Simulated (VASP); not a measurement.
# TaCuN2 in VASP: reference runs, part 2 of 2

VASP 6.6.1.

**3. Single point, PBEsol (atoms moved at random)**

INCAR reads:

```
SYSTEM = TaCuN2
PREC     = Accurate       ! precision mode
ENCUT    = 520            ! plane-wave cutoff, eV
EDIFF    = 1E-7           ! SCF threshold, eV
ISMEAR   = -1             ! smearing method
SIGMA    = 0.05           ! smearing width, eV
LREAL    = .False.        ! projectors in reciprocal space
LASPH    = .True.         ! aspherical terms in the spheres
NELM     = 80             ! most SCF steps
ALGO     = Normal         ! electronic algorithm
ISIF     = 2              ! what is computed and relaxed
LWAVE    = .False.        ! write WAVECAR
LCHARG   = .False.        ! write CHGCAR
GGA      = PS             ! functional
NBANDS   = 24             ! bands
```

KPOINTS reads:

```
Automatic mesh
0
Gamma
  10 10 10
  0 0 0
```

POSCAR reads:

```
TaCuN2
1.0
    1.5680000000      0.9052852221      5.8126666667
   -1.5680000000      0.9052852221      5.8126666667
    0.0000000000     -1.8105704442      5.8126666667
Ta Cu N
1 1 2
Direct
    0.4865840000      0.5274650000      0.4876650000
   -0.0018340000      0.0046090000      0.0029380000
    0.8866110000      0.8841400000      0.8716690000
    0.1308140000      0.1069750000      0.1219970000
```

Potentials or basis: VASP PAW PBE potentials, release 64 (Ta_pv, Cu, N).

Run with:

```console
> cat potpaw_PBE.64/Ta_pv/POTCAR potpaw_PBE.64/Cu/POTCAR potpaw_PBE.64/N/POTCAR > POTCAR
> mpirun -np 1 vasp_std > vasp.out
```

OUTCAR:

```text
SYSTEM = TaCuN2
   PREC = Accurate
   ENCUT = 520
   EDIFF = 1E-7
   ISMEAR = -1
   LREAL = .False.
   LASPH = .True.
   NELM = 80
   ISIF = 2
   GGA = PS

 ion  position               nearest neighbor table
   1  0.487  0.527  0.488-   4 1.89   3 1.94   3 1.98   4 2.03   3 2.05   4 2.05
   2  0.998  0.005  0.003-   4 2.06   3 2.11
   3  0.887  0.884  0.872-   1 1.94   1 1.98   1 2.05   2 2.11
   4  0.131  0.107  0.122-   1 1.89   1 2.03   1 2.05   2 2.06

  LATTYP: Found a trigonal (rhomboedric) cell.
 ALAT       =     6.0881244330
 COS(alpha) =     0.8673353939

  Lattice vectors:

 A1 = (   1.5680000000,   0.9052852221,   5.8126666667)
 A2 = (  -1.5680000000,   0.9052852221,   5.8126666667)
 A3 = (   0.0000000000,  -1.8105704442,   5.8126666667)

Analysis of symmetry for initial positions (statically):
=====================================================================
 Subroutine PRICEL returns:
 Original cell was already a primitive cell.

 Routine SETGRP: Setting up the symmetry group for a
 trigonal (rhombohedral) supercell.

 Subroutine GETGRP returns: Found  1 space group operations
 (whereof  1 operations were pure point group operations)
 out of a pool of 12 trial point group operations.

The static configuration has the point symmetry C_1 .

Analysis of symmetry for dynamics (positions and initial velocities):
=====================================================================
 Subroutine PRICEL returns:
 Original cell was already a primitive cell.

 Routine SETGRP: Setting up the symmetry group for a
 trigonal (rhombohedral) supercell.

 Subroutine GETGRP returns: Found  1 space group operations
 (whereof  1 operations were pure point group operations)
 out of a pool of 12 trial point group operations.

The dynamic configuration has the point symmetry C_1 .
[... 112 lines left out ...]
   TEBEG  =    0.0;   TEEND  =   0.0 temperature during run
   PSTRESS=    0.0 pullay stress
   NELECT =      32.0000    total number of electrons
   NUPDOWN=      -1.0000    fix difference up-down
   EMIN   =  10.00;   EMAX   =-10.00  energy-range for DOS
   EFERMI =   0.00;   METHOD = LEGACY
   ISMEAR =    -1;   SIGMA  =   0.05  broadening in eV -4-tet -1-fermi 0-gaus
   EFERMI_NEDOS =   21; number of points for ismear=-14 and -15
   IALGO  =     38    algorithm
   IMIX   =      4    mixing-type and parameters
     AMIX     =   0.40;   BMIX     =  1.00
     AMIX_MAG =   1.60;   BMIX_MAG =  1.00
  volume/ion in A,a.u.               =      12.38        83.52
  Fermi-wavevector in a.u.,A,eV,Ry     =   1.415486  2.674880 27.260624  2.003599
  Thomas-Fermi vector in A             =   2.536919
   LORBIT       =      0    0 simple, 1 ext, 2 COOP (PROOUT), +10 PAW based schemes
   GGA     = PS    functional components
   LHFCALC =     F    Hartree Fock is set to
   AEXX    =    0.0000 exact exchange contribution
   IVDW    =     0    specifies the selected vdW correction
   LEPSILON=     F    determine dielectric tensor
   LRPA    =     F    only Hartree local field effects (RPA)
 non-spin polarized calculation
  energy-cutoff  :      520.00
  volume of cell :       49.51
 maximum number of plane-waves:      1348
 NGX is ok and might be reduce to    48
   NGX = 23   NGY = 23   NGZ = 23

 number of electron      32.0000004 magnetization

 Free energy of the ion-electron system (eV)
  ---------------------------------------------------
  ext. energy  EPLUGINS =         0.00000000
  ---------------------------------------------------
  free energy    TOTEN  =       -34.72029936 eV

  energy without entropy =      -34.72029896  energy(sigma->0) =      -34.72029916

 E-fermi :   5.2037     XC(G=0): -11.6727

 val. band max:        4.6519263228   @ k =   0.5000   0.5000   0.5000
 cond. band min:       5.7773544528   @ k =  -0.4000  -0.4000   0.3000
 fundamental gap:      1.1254281300
 Fermi energy:         5.2037429419

 k-point     1 :       0.0000    0.0000    0.0000
  band No.  band energies     occupation
      1     -29.9946      2.00000
      2     -29.7081      2.00000
      3     -29.6716      2.00000
      4     -11.9322      2.00000
      5      -7.7662      2.00000
      6      -2.3354      2.00000
[... 637 lines left out ...]
     23      15.0779      0.00000
     24      16.8912      0.00000

 [... further k-points ...]
[... 5 lines left out ...]
  --------------------------------------------------------------------------------------
  -------------------------------------------------------------------------------------
  Total        9.8014084      8.6074665      1.5128483     -0.6013678     -0.9969185      0.9887514
  in kB      317.2056470    278.5657810     48.9607212    -19.4622302    -32.2635444     31.9992318
  external PRESSURE =     214.9107164 kB  Pullay stress =       0.0000000 kB

 VOLUME and BASIS-vectors are now :
 -----------------------------------------------------------------------------
  energy-cutoff  :      520.00
  volume of cell :       49.51
      direct lattice vectors                 reciprocal lattice vectors
     1.568000000  0.905285222  5.812666667     0.318877551  0.184104040  0.057346026
    -1.568000000  0.905285222  5.812666667    -0.318877551  0.184104040  0.057346026
     0.000000000 -1.810570444  5.812666667     0.000000000 -0.368208080  0.057346026

 POSITION                                       TOTAL-FORCE (eV/Angst)
 -----------------------------------------------------------------------------------
     -0.06410      0.03505      8.72896         1.509470     -0.487976      0.251661
      1.55790      0.90248      5.84587         0.117162      0.013963     -0.117770
      0.00387      0.02482     15.35951        -0.195067     -0.382547      6.828650
      0.03738     -0.00562      2.09132        -1.431565      0.856559     -6.962541
 -----------------------------------------------------------------------------------
    total drift:                               -0.000092      0.000005     -0.000285

  FREE ENERGIE OF THE ION-ELECTRON SYSTEM (eV)
  ---------------------------------------------------
  free  energy   TOTEN  =       -34.7202993624 eV

  energy  without entropy=      -34.7202989579  energy(sigma->0) =      -34.72029916
```

OSZICAR:

```text
N       E                     dE             d eps       ncg     rms          rms(c)
DAV:   1     0.272096025492E+03    0.27210E+03   -0.16296E+04 25072   0.168E+03
DAV:   2    -0.190869227154E+02   -0.29118E+03   -0.26750E+03 26680   0.406E+02
DAV:   3    -0.431028660962E+02   -0.24016E+02   -0.22845E+02 31864   0.115E+02
DAV:   4    -0.439172627183E+02   -0.81440E+00   -0.81137E+00 28856   0.217E+01
DAV:   5    -0.439479934968E+02   -0.30731E-01   -0.30718E-01 33280   0.418E+00    0.416E+01
DAV:   6    -0.417199428769E+02    0.22281E+01   -0.79917E+01 35504   0.148E+02    0.215E+01
DAV:   7    -0.346913067924E+02    0.70286E+01   -0.26298E+01 30584   0.955E+01    0.111E+01
DAV:   8    -0.349403433107E+02   -0.24904E+00   -0.27388E+00 39944   0.290E+01    0.486E+00
DAV:   9    -0.349629095544E+02   -0.22566E-01   -0.25448E+00 34552   0.426E+01    0.353E+00
DAV:  10    -0.347239061259E+02    0.23900E+00   -0.56456E-01 31040   0.241E+01    0.628E-01
DAV:  11    -0.347201299174E+02    0.37762E-02   -0.50319E-02 38400   0.474E+00    0.194E-01
DAV:  12    -0.347203070880E+02   -0.17717E-03   -0.70359E-03 32176   0.114E+00    0.593E-02
DAV:  13    -0.347203172913E+02   -0.10203E-04   -0.41605E-04 36400   0.182E-01    0.341E-02
DAV:  14    -0.347203057209E+02    0.11570E-04   -0.35895E-05 29800   0.597E-02    0.207E-02
DAV:  15    -0.347202995412E+02    0.61797E-05   -0.13756E-05 35632   0.111E-01    0.463E-03
DAV:  16    -0.347202993890E+02    0.15214E-06   -0.28677E-06 37056   0.213E-02    0.219E-03
DAV:  17    -0.347202993624E+02    0.26661E-07   -0.12475E-07 21376   0.387E-03
   1 F= -.34720299E+02 E0= -.34720299E+02  d E =-.404482E-06
```

stdout:

```text
POSCAR found type information on POSCAR TaCuN
 POSCAR found :  3 types and       4 ions
 scaLAPACK will be used
 -----------------------------------------------------------------------------
|                                                                             |
|                                                                             |
|     You enforced a specific xc type in the INCAR file but a different       |
|     I HOPE YOU KNOW WHAT YOU ARE DOING!                                     |
|                                                                             |
 -----------------------------------------------------------------------------

 LDA part: xc-table for (Slater+PW92), standard interpolation
 POSCAR, INCAR and KPOINTS ok, starting setup
 FFT: planning ... GRIDC
 FFT: planning ... GRID_SOFT
 FFT: planning ... GRID
 WAVECAR not read
 entering main loop
```

It took 38 min on 1 thread of Intel Xeon Platinum 8259CL at 2.50GHz (Skylake/Cascade Lake), shared host; peak memory 0.81 GiB.

What came out:

* Free energy: -34.7203 eV
* Pressure: 21.5 GPa
* Largest force: 7.160 eV/Å
* Band gap on the k mesh: 1.13 eV (least direct gap 1.34 eV)

Forces on the atoms (eV/Å):
```
Ta   1.509 -0.488  0.252
Cu   0.117  0.014 -0.118
N   -0.195 -0.383  6.829
N   -1.432  0.857 -6.963
```

Levels at points of the mesh, in eV from the valence-band top:
```csv
k point,band 13,band 14,band 15,band 16,band 17,band 18,band 19,band 20
"(0.00, 0.00, 0.00)",-1.48,-1.46,-0.43,-0.42,1.55,2.09,2.17,4.71
"(0.50, 0.00, 0.00)",-1.22,-0.95,-0.90,-0.16,1.32,3.46,3.66,4.20
"(0.00, 0.50, 0.00)",-1.22,-0.94,-0.90,-0.19,1.17,3.47,3.69,4.18
"(0.00, 0.00, 0.50)",-1.22,-0.96,-0.90,-0.16,1.37,3.47,3.64,4.22
"(0.50, 0.50, 0.00)",-1.56,-1.36,-1.22,-0.68,2.47,2.77,3.18,3.70
"(0.50, 0.00, 0.50)",-1.59,-1.38,-1.22,-0.70,2.35,2.84,3.10,3.71
"(0.00, 0.50, 0.50)",-1.57,-1.40,-1.22,-0.70,2.44,2.79,3.15,3.70
"(0.50, 0.50, 0.50)",-1.71,-1.71,-0.02,0.00,2.03,2.16,2.83,4.35
```

Caveat: the cell differs from its parent crystal (atoms moved at random); the stress differs along the axes, from 5 to 32 GPa; the PAW data sets were made with another functional, which shifts forces and pressure a little; spin-orbit coupling is left out, which moves the levels of the heavy elements. A k mesh can miss the band edges.
